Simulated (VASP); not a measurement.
# ScGa3 (Pm-3m) in VASP: further runs

ScGa3 is run at these levels: PBEsol; tasks: single point.

Everything below comes from runs of VASP 6.6.1. Logs are shortened: lines on timing, memory, paths and dates and some standing lists are left out, and cuts for length are marked.

## (1) The cell of the first run

Symmetry: Pm-3m, No. 221, cubic system. The conventional cell has a = 4.095 Å, b = 4.095 Å, c = 4.095 Å, α = 90.00°, β = 90.00°, γ = 90.00°. Sc (site symmetry m-3m) has 12 Ga at 2.90 Å within 3.8 Å. Within 3.8 Å of Ga (site symmetry 4/mmm) lie 4 Sc at 2.90 Å and 8 Ga at 2.90 Å.

## (2) Single point, PBEsol

Input file INCAR:

```
PREC = Accurate
ENCUT = 500
EDIFF = 1E-6
ISMEAR = 0
SIGMA = 0.1
LREAL = False
LASPH = True
NELM = 120
ALGO = Normal
ISIF = 2
LWAVE = False
LCHARG = True
GGA = PS
LELF = True
LVHAR = True
NBANDS = 33
GGA_COMPAT = False
```

Input file KPOINTS:

```
Automatic mesh
0
Gamma
  6 6 6
```

Input file POSCAR:

```
ScGa3
1.0
    4.0950000000      0.0000000000      0.0000000000
    0.0000000000      4.0950000000      0.0000000000
    0.0000000000      0.0000000000      4.0950000000
Sc Ga
1 3
Direct
    0.0000000000      0.0000000000      0.0000000000
    0.0000000000      0.5000000000      0.5000000000
    0.5000000000      0.0000000000      0.5000000000
    0.5000000000      0.5000000000      0.0000000000
```

Potentials or basis: VASP PAW PBE potentials, release 64 (Sc_sv, Ga_d).

On the command line:

```
$ cat potpaw_PBE.64/Sc_sv/POTCAR potpaw_PBE.64/Ga_d/POTCAR > POTCAR
$ mpirun -np 1 vasp_std > vasp.out
```

OUTCAR:

```text
PREC = Accurate
   ENCUT = 500
   EDIFF = 1E-6
   ISMEAR = 0
   LREAL = False
   LASPH = True
   NELM = 120
   ISIF = 2
   GGA = PS

 ion  position               nearest neighbor table
   1  0.000  0.000  0.000-   2 2.90   3 2.90   4 2.90   2 2.90   3 2.90   2 2.90   4 2.90   2 2.90
                             3 2.90   4 2.90   3 2.90   4 2.90
   2  0.000  0.500  0.500-   1 2.90   3 2.90   4 2.90   1 2.90   4 2.90   1 2.90   3 2.90   1 2.90
                             3 2.90   4 2.90   4 2.90   3 2.90
   3  0.500  0.000  0.500-   1 2.90   2 2.90   4 2.90   1 2.90   4 2.90   2 2.90   4 2.90   4 2.90
                             1 2.90   2 2.90   1 2.90   2 2.90
   4  0.500  0.500  0.000-   1 2.90   2 2.90   3 2.90   2 2.90   3 2.90   1 2.90   3 2.90   3 2.90
                             1 2.90   2 2.90   2 2.90   1 2.90

  LATTYP: Found a simple cubic cell.
 ALAT       =     4.0950000000

  Lattice vectors:

 A1 = (   4.0950000000,   0.0000000000,   0.0000000000)
 A2 = (   0.0000000000,   4.0950000000,   0.0000000000)
 A3 = (   0.0000000000,   0.0000000000,   4.0950000000)

Analysis of symmetry for initial positions (statically):
=====================================================================
 Subroutine PRICEL returns:
 Original cell was already a primitive cell.

 Routine SETGRP: Setting up the symmetry group for a
 simple cubic supercell.

 Subroutine GETGRP returns: Found 48 space group operations
 (whereof 48 operations were pure point group operations)
 out of a pool of 48 trial point group operations.

The static configuration has the point symmetry O_h .

Analysis of symmetry for dynamics (positions and initial velocities):
=====================================================================
 Subroutine PRICEL returns:
 Original cell was already a primitive cell.

 Routine SETGRP: Setting up the symmetry group for a
 simple cubic supercell.

 Subroutine GETGRP returns: Found 48 space group operations
 (whereof 48 operations were pure point group operations)
 out of a pool of 48 trial point group operations.

The dynamic configuration has the point symmetry O_h .

 Subroutine INISYM returns: Found 48 space group operations
 (whereof 48 operations are pure point group operations),
 and found     1 'primitive' translations

----------------------------------------------------------------------------------------

                                     Primitive cell

  volume of cell :      68.6692

[... 86 lines left out ...]
   NELM   =    120;   NELMIN=  2; NELMDL= -5     # of ELM steps
   EDIFF  = 0.1E-05   stopping-criterion for ELM
   LREAL  =      F    real-space projection
   EDIFFG = 0.1E-04   stopping-criterion for IOM
   NSW    =      0    number of steps for IOM
   IBRION =     -1    ionic relax: 0-MD 1-quasi-New 2-CG
   NFREE  =      0    steps in history (QN), initial steepest desc. (CG)
   ISIF   =      2    stress and relaxation
   ISYM   =      2    0-nonsym 1-usesym 2-fastsym
   POTIM  = 0.5000    time-step for ionic-motion
   TEBEG  =    0.0;   TEEND  =   0.0 temperature during run
   PSTRESS=    0.0 pullay stress
   NELECT =      50.0000    total number of electrons
   NUPDOWN=      -1.0000    fix difference up-down
   EMIN   =  10.00;   EMAX   =-10.00  energy-range for DOS
   EFERMI =   0.00;   METHOD = LEGACY
   ISMEAR =     0;   SIGMA  =   0.10  broadening in eV -4-tet -1-fermi 0-gaus
   EFERMI_NEDOS =   21; number of points for ismear=-14 and -15
   IALGO  =     38    algorithm
   IMIX   =      4    mixing-type and parameters
     AMIX     =   0.40;   BMIX     =  1.00
     AMIX_MAG =   1.60;   BMIX_MAG =  1.00
  volume/ion in A,a.u.               =      17.17       115.85
  Fermi-wavevector in a.u.,A,eV,Ry     =   1.472802  2.783192 29.513005  2.169145
  Thomas-Fermi vector in A             =   2.587772
   LORBIT       =      0    0 simple, 1 ext, 2 COOP (PROOUT), +10 PAW based schemes
   GGA     = PS    functional components
   LHFCALC =     F    Hartree Fock is set to
   AEXX    =    0.0000 exact exchange contribution
   IVDW    =     0    specifies the selected vdW correction
   LEPSILON=     F    determine dielectric tensor
   LRPA    =     F    only Hartree local field effects (RPA)
 non-spin polarized calculation
 Gauss-broadening in eV      SIGMA  =   0.10
  energy-cutoff  :      500.00
  volume of cell :       68.67
 maximum number of plane-waves:      1775
 NGX is ok and might be reduce to    30
   NGX = 15   NGY = 15   NGZ = 15

 number of electron      50.0000070 magnetization

 Free energy of the ion-electron system (eV)
  ---------------------------------------------------
  ext. energy  EPLUGINS =         0.00000000
  ---------------------------------------------------
  free energy    TOTEN  =       -18.88193963 eV

  energy without entropy =      -18.87925429  energy(sigma->0) =      -18.88059696

 E-fermi :   6.3053     XC(G=0): -11.6246

 val. band max:        6.2575957017   @ k =   0.3333   0.3333   0.0000
 cond. band min:       6.5134578222   @ k =   0.5000   0.3333   0.1667
 fundamental gap:      0.2558621205
 Fermi energy:         6.3053180297

 k-point     1 :       0.0000    0.0000    0.0000
  band No.  band energies     occupation
      1     -42.8043      2.00000
      2     -21.5738      2.00000
      3     -21.5738      2.00000
      4     -21.5738      2.00000
      5      -8.7930      2.00000
      6      -8.7647      2.00000
[... 709 lines left out ...]
     32       9.9659      0.00000
     33      16.7776      0.00000

------------------------ aborting loop because EDIFF is reached ----------------------------------------

  FORCE on cell =-STRESS in cart. coord.  units (eV):
  Direction    XX          YY          ZZ          XY          YZ          ZX
  --------------------------------------------------------------------------------------
  -------------------------------------------------------------------------------------
  Total       -1.0364930     -1.0364930     -1.0364930     -0.0000000     -0.0000000      0.0000000
  in kB      -24.1832820    -24.1832820    -24.1832820     -0.0000000     -0.0000000      0.0000000
  external PRESSURE =     -24.1832820 kB  Pullay stress =       0.0000000 kB

 VOLUME and BASIS-vectors are now :
 -----------------------------------------------------------------------------
  energy-cutoff  :      500.00
  volume of cell :       68.67
      direct lattice vectors                 reciprocal lattice vectors
     4.095000000  0.000000000  0.000000000     0.244200244  0.000000000  0.000000000
     0.000000000  4.095000000  0.000000000     0.000000000  0.244200244  0.000000000
     0.000000000  0.000000000  4.095000000     0.000000000  0.000000000  0.244200244

 POSITION                                       TOTAL-FORCE (eV/Angst)
 -----------------------------------------------------------------------------------
      0.00000      0.00000      0.00000         0.000000      0.000000      0.000000
      0.00000      2.04750      2.04750         0.000000      0.000000      0.000000
      2.04750      0.00000      2.04750         0.000000      0.000000      0.000000
      2.04750      2.04750      0.00000         0.000000      0.000000      0.000000
 -----------------------------------------------------------------------------------
    total drift:                                0.000000      0.000000     -0.000000

  FREE ENERGIE OF THE ION-ELECTRON SYSTEM (eV)
  ---------------------------------------------------
  free  energy   TOTEN  =       -18.8819396334 eV

  energy  without entropy=      -18.8792542884  energy(sigma->0) =      -18.88059696
```

stdout:

```text
POSCAR found type information on POSCAR ScGa
 POSCAR found :  2 types and       4 ions
 scaLAPACK will be used
 -----------------------------------------------------------------------------
|                                                                             |
|                                                                             |
|     You enforced a specific xc type in the INCAR file but a different       |
|     I HOPE YOU KNOW WHAT YOU ARE DOING!                                     |
|                                                                             |
 -----------------------------------------------------------------------------

 LDA part: xc-table for (Slater+PW92), standard interpolation
 POSCAR, INCAR and KPOINTS ok, starting setup
 FFT: planning ... GRIDC
 FFT: planning ... GRID_SOFT
 FFT: planning ... GRID
 WAVECAR not read
 entering main loop
```

Wall time 59 s (1 thread of Intel Xeon (Emerald Rapids), shared host); peak memory 0.18 GiB.

What came out:

```
Free energy            : -18.8819 eV
Pressure               : -2.4 GPa
Band gap on the k mesh : zero (bands 25 and 26 overlap by 3.41 eV)
```

Levels at points of the mesh, in eV from the Fermi level:
```
           k point  band 23  band 24  band 25  band 26  band 27  band 28
(0.00, 0.00, 0.00)    -1.96    -1.96    -1.96     1.72     1.72     1.72
(0.50, 0.00, 0.00)    -1.67    -1.26    -1.20     1.46     1.46     1.83
(0.50, 0.50, 0.00)    -4.38    -0.44    -0.44     1.35     2.00     2.25
(0.50, 0.50, 0.50)    -4.53    -3.07    -3.07    -3.07     2.29     2.52
```

Caveat: the PAW data sets were made with another functional, which shifts forces and pressure a little.

## (3) Single point, PBEsol

Input file INCAR:

```
SYSTEM = ScGa3
PREC = Accurate
ENCUT = 500
EDIFF = 1E-6
ISMEAR = 0
SIGMA = 0.1
LREAL = .FALSE.
LASPH = .TRUE.
NELM = 120
ALGO = Normal
ISIF = 2
LWAVE = .FALSE.
LCHARG = .FALSE.
GGA = PS
NBANDS = 33
GGA_COMPAT = .FALSE.
```

Input file KPOINTS:

```
Automatic mesh
0
G
  14 14 14
  0 0 0
```

POSCAR is that of step 2.

Potentials or basis: VASP PAW PBE potentials, release 64 (Sc_sv, Ga_d).

On the command line:

```
$ cat potpaw_PBE.64/Sc_sv/POTCAR potpaw_PBE.64/Ga_d/POTCAR > POTCAR
$ mpirun -np 1 vasp_std > vasp.out
```

OUTCAR:

```text
SYSTEM = ScGa3
   PREC = Accurate
   ENCUT = 500
   EDIFF = 1E-6
   ISMEAR = 0
   LREAL = .FALSE.
   LASPH = .TRUE.
   NELM = 120
   ISIF = 2
   GGA = PS

 ion  position               nearest neighbor table
   1  0.000  0.000  0.000-   2 2.90   3 2.90   4 2.90   2 2.90   3 2.90   2 2.90   4 2.90   2 2.90
                             3 2.90   4 2.90   3 2.90   4 2.90
   2  0.000  0.500  0.500-   1 2.90   3 2.90   4 2.90   1 2.90   4 2.90   1 2.90   3 2.90   1 2.90
                             3 2.90   4 2.90   4 2.90   3 2.90
   3  0.500  0.000  0.500-   1 2.90   2 2.90   4 2.90   1 2.90   4 2.90   2 2.90   4 2.90   4 2.90
                             1 2.90   2 2.90   1 2.90   2 2.90
   4  0.500  0.500  0.000-   1 2.90   2 2.90   3 2.90   2 2.90   3 2.90   1 2.90   3 2.90   3 2.90
                             1 2.90   2 2.90   2 2.90   1 2.90

  LATTYP: Found a simple cubic cell.
 ALAT       =     4.0950000000

  Lattice vectors:

 A1 = (   4.0950000000,   0.0000000000,   0.0000000000)
 A2 = (   0.0000000000,   4.0950000000,   0.0000000000)
 A3 = (   0.0000000000,   0.0000000000,   4.0950000000)

Analysis of symmetry for initial positions (statically):
=====================================================================
 Subroutine PRICEL returns:
 Original cell was already a primitive cell.

 Routine SETGRP: Setting up the symmetry group for a
 simple cubic supercell.

 Subroutine GETGRP returns: Found 48 space group operations
 (whereof 48 operations were pure point group operations)
 out of a pool of 48 trial point group operations.

The static configuration has the point symmetry O_h .

Analysis of symmetry for dynamics (positions and initial velocities):
=====================================================================
 Subroutine PRICEL returns:
 Original cell was already a primitive cell.

 Routine SETGRP: Setting up the symmetry group for a
 simple cubic supercell.

 Subroutine GETGRP returns: Found 48 space group operations
 (whereof 48 operations were pure point group operations)
 out of a pool of 48 trial point group operations.

The dynamic configuration has the point symmetry O_h .

 Subroutine INISYM returns: Found 48 space group operations
 (whereof 48 operations are pure point group operations),
 and found     1 'primitive' translations

----------------------------------------------------------------------------------------

                                     Primitive cell

  volume of cell :      68.6692

  direct lattice vectors                    reciprocal lattice vectors
     4.095000000  0.000000000  0.000000000     0.244200244  0.000000000  0.000000000
     0.000000000  4.095000000  0.000000000     0.000000000  0.244200244  0.000000000
     0.000000000  0.000000000  4.095000000     0.000000000  0.000000000  0.244200244

  length of vectors
     4.095000000  4.095000000  4.095000000     0.244200244  0.244200244  0.244200244

  position of ions in fractional coordinates (direct lattice)
     0.000000000  0.000000000  0.000000000
     0.000000000  0.500000000  0.500000000
     0.500000000  0.000000000  0.500000000
     0.500000000  0.500000000  0.000000000

  ion indices of the primitive-cell ions
   primitive index   ion index
                 1           1
                 2           2
                 3           3
[... 29 lines left out ...]
            Coordinates               Weight
  0.000000  0.000000  0.000000      1.000000
  0.071429  0.000000  0.000000      6.000000
  0.142857  0.000000  0.000000      6.000000
  0.214286  0.000000  0.000000      6.000000
  0.285714  0.000000  0.000000      6.000000
  0.357143  0.000000  0.000000      6.000000
[... 16 lines left out ...]
  0.285714  0.214286  0.000000     24.000000
  0.357143  0.214286  0.000000     24.000000
 [... further k-points ...]
   k-points           NKPTS =    120   k-points in BZ     NKDIM =    120   number of bands    NBANDS=     33
   number of dos      NEDOS =    301   number of ions     NIONS =      4
   total plane-waves  NPLWV =  27000
   dimension x,y,z NGX =    30 NGY =   30 NGZ =   30
   dimension x,y,z NGXF=    60 NGYF=   60 NGZF=   60
   ions per type =               1   3
   NGX,Y,Z   is equivalent  to a cutoff of  12.18, 12.18, 12.18 a.u.
   NGXF,Y,Z  is equivalent  to a cutoff of  24.36, 24.36, 24.36 a.u.
 SYSTEM =  ScGa3
   PREC   = accura    normal or accurate (medium, high low for compatibility)
   ISTART =      0    job   : 0-new  1-cont  2-samecut
   ICHARG =      2    charge: 1-file 2-atom 10-const
   ISPIN  =      1    spin polarized calculation?
   LNONCOLLINEAR =      F non collinear calculations
   LSORBIT =      F    spin-orbit coupling
   LASPH  =      T    aspherical Exc in radial PAW
   ENCUT  =  500.0 eV  36.75 Ry    6.06 a.u.   7.47  7.47  7.47*2*pi/ulx,y,z
   NELM   =    120;   NELMIN=  2; NELMDL= -5     # of ELM steps
   EDIFF  = 0.1E-05   stopping-criterion for ELM
   LREAL  =      F    real-space projection
   EDIFFG = 0.1E-04   stopping-criterion for IOM
   NSW    =      0    number of steps for IOM
   IBRION =     -1    ionic relax: 0-MD 1-quasi-New 2-CG
   NFREE  =      0    steps in history (QN), initial steepest desc. (CG)
   ISIF   =      2    stress and relaxation
   ISYM   =      2    0-nonsym 1-usesym 2-fastsym
   POTIM  = 0.5000    time-step for ionic-motion
   TEBEG  =    0.0;   TEEND  =   0.0 temperature during run
   PSTRESS=    0.0 pullay stress
   NELECT =      50.0000    total number of electrons
   NUPDOWN=      -1.0000    fix difference up-down
   EMIN   =  10.00;   EMAX   =-10.00  energy-range for DOS
   EFERMI =   0.00;   METHOD = LEGACY
   ISMEAR =     0;   SIGMA  =   0.10  broadening in eV -4-tet -1-fermi 0-gaus
   EFERMI_NEDOS =   21; number of points for ismear=-14 and -15
   IALGO  =     38    algorithm
   IMIX   =      4    mixing-type and parameters
     AMIX     =   0.40;   BMIX     =  1.00
     AMIX_MAG =   1.60;   BMIX_MAG =  1.00
  volume/ion in A,a.u.               =      17.17       115.85
  Fermi-wavevector in a.u.,A,eV,Ry     =   1.472802  2.783192 29.513005  2.169145
  Thomas-Fermi vector in A             =   2.587772
   LORBIT       =      0    0 simple, 1 ext, 2 COOP (PROOUT), +10 PAW based schemes
   GGA     = PS    functional components
   LHFCALC =     F    Hartree Fock is set to
   AEXX    =    0.0000 exact exchange contribution
   IVDW    =     0    specifies the selected vdW correction
   LEPSILON=     F    determine dielectric tensor
   LRPA    =     F    only Hartree local field effects (RPA)
 non-spin polarized calculation
 Gauss-broadening in eV      SIGMA  =   0.10
  energy-cutoff  :      500.00
  volume of cell :       68.67
 maximum number of plane-waves:      1775
 NGX is ok and might be reduce to    30
   NGX = 15   NGY = 15   NGZ = 15

 number of electron      50.0000070 magnetization

 Free energy of the ion-electron system (eV)
  ---------------------------------------------------
  ext. energy  EPLUGINS =         0.00000000
  ---------------------------------------------------
  free energy    TOTEN  =       -18.84421956 eV

  energy without entropy =      -18.83576789  energy(sigma->0) =      -18.83999373

 E-fermi :   6.3156     XC(G=0): -11.6250

 val. band max:        6.2988132964   @ k =   0.2857   0.1429   0.1429
 cond. band min:       6.3345656064   @ k =   0.2143   0.0714   0.0714
 fundamental gap:      0.0357523100
 Fermi energy:         6.3156202446

 k-point     1 :       0.0000    0.0000    0.0000
  band No.  band energies     occupation
      1     -42.7937      2.00000
      2     -21.5646      2.00000
      3     -21.5646      2.00000
      4     -21.5646      2.00000
      5      -8.7943      2.00000
      6      -8.7688      2.00000
[... 853 lines left out ...]
     32      10.6570      0.00000
     33      12.2058      0.00000

 [... further k-points ...]

------------------------ aborting loop because EDIFF is reached ----------------------------------------

  FORCE on cell =-STRESS in cart. coord.  units (eV):
  Direction    XX          YY          ZZ          XY          YZ          ZX
  --------------------------------------------------------------------------------------
  -------------------------------------------------------------------------------------
  Total       -1.1125626     -1.1125626     -1.1125626      0.0000000     -0.0000000      0.0000000
  in kB      -25.9581249    -25.9581249    -25.9581249      0.0000000     -0.0000000      0.0000000
  external PRESSURE =     -25.9581249 kB  Pullay stress =       0.0000000 kB

 VOLUME and BASIS-vectors are now :
 -----------------------------------------------------------------------------
  energy-cutoff  :      500.00
  volume of cell :       68.67
      direct lattice vectors                 reciprocal lattice vectors
     4.095000000  0.000000000  0.000000000     0.244200244  0.000000000  0.000000000
     0.000000000  4.095000000  0.000000000     0.000000000  0.244200244  0.000000000
     0.000000000  0.000000000  4.095000000     0.000000000  0.000000000  0.244200244

 POSITION                                       TOTAL-FORCE (eV/Angst)
 -----------------------------------------------------------------------------------
      0.00000      0.00000      0.00000         0.000000      0.000000      0.000000
      0.00000      2.04750      2.04750         0.000000      0.000000      0.000000
      2.04750      0.00000      2.04750         0.000000      0.000000      0.000000
      2.04750      2.04750      0.00000         0.000000      0.000000      0.000000
 -----------------------------------------------------------------------------------
    total drift:                                0.000000      0.000000     -0.000000

  FREE ENERGIE OF THE ION-ELECTRON SYSTEM (eV)
  ---------------------------------------------------
  free  energy   TOTEN  =       -18.8442195592 eV

  energy  without entropy=      -18.8357678910  energy(sigma->0) =      -18.83999373
```

It took 5.5 min on 1 thread of Intel Xeon (Emerald Rapids), shared host; peak memory 0.33 GiB.

What came out:

| Quantity | Value |
| --- | --- |
| Free energy | -18.8442 eV |
| Pressure | -2.6 GPa |
| Band gap on the k mesh | zero (bands 25 and 26 overlap by 3.63 eV) |

Levels at points of the mesh, in eV from the Fermi level:
```
           k point  band 22  band 23  band 24  band 25  band 26  band 27  band 28  band 29
(0.00, 0.00, 0.00)    -3.19    -1.97    -1.97    -1.97     1.72     1.72     1.72     3.00
(0.50, 0.00, 0.00)    -1.68    -1.68    -1.27    -1.22     1.44     1.44     1.82     1.87
(0.50, 0.50, 0.00)    -6.51    -4.39    -0.45    -0.45     1.35     2.00     2.25     2.26
(0.50, 0.50, 0.50)    -5.67    -4.53    -3.08    -3.08    -3.08     2.27     2.51     2.51
```

Caveat: the PAW data sets were made with another functional, which shifts forces and pressure a little.

The gap in the log of VASP goes by the Fermi energy; the results here count the filled bands.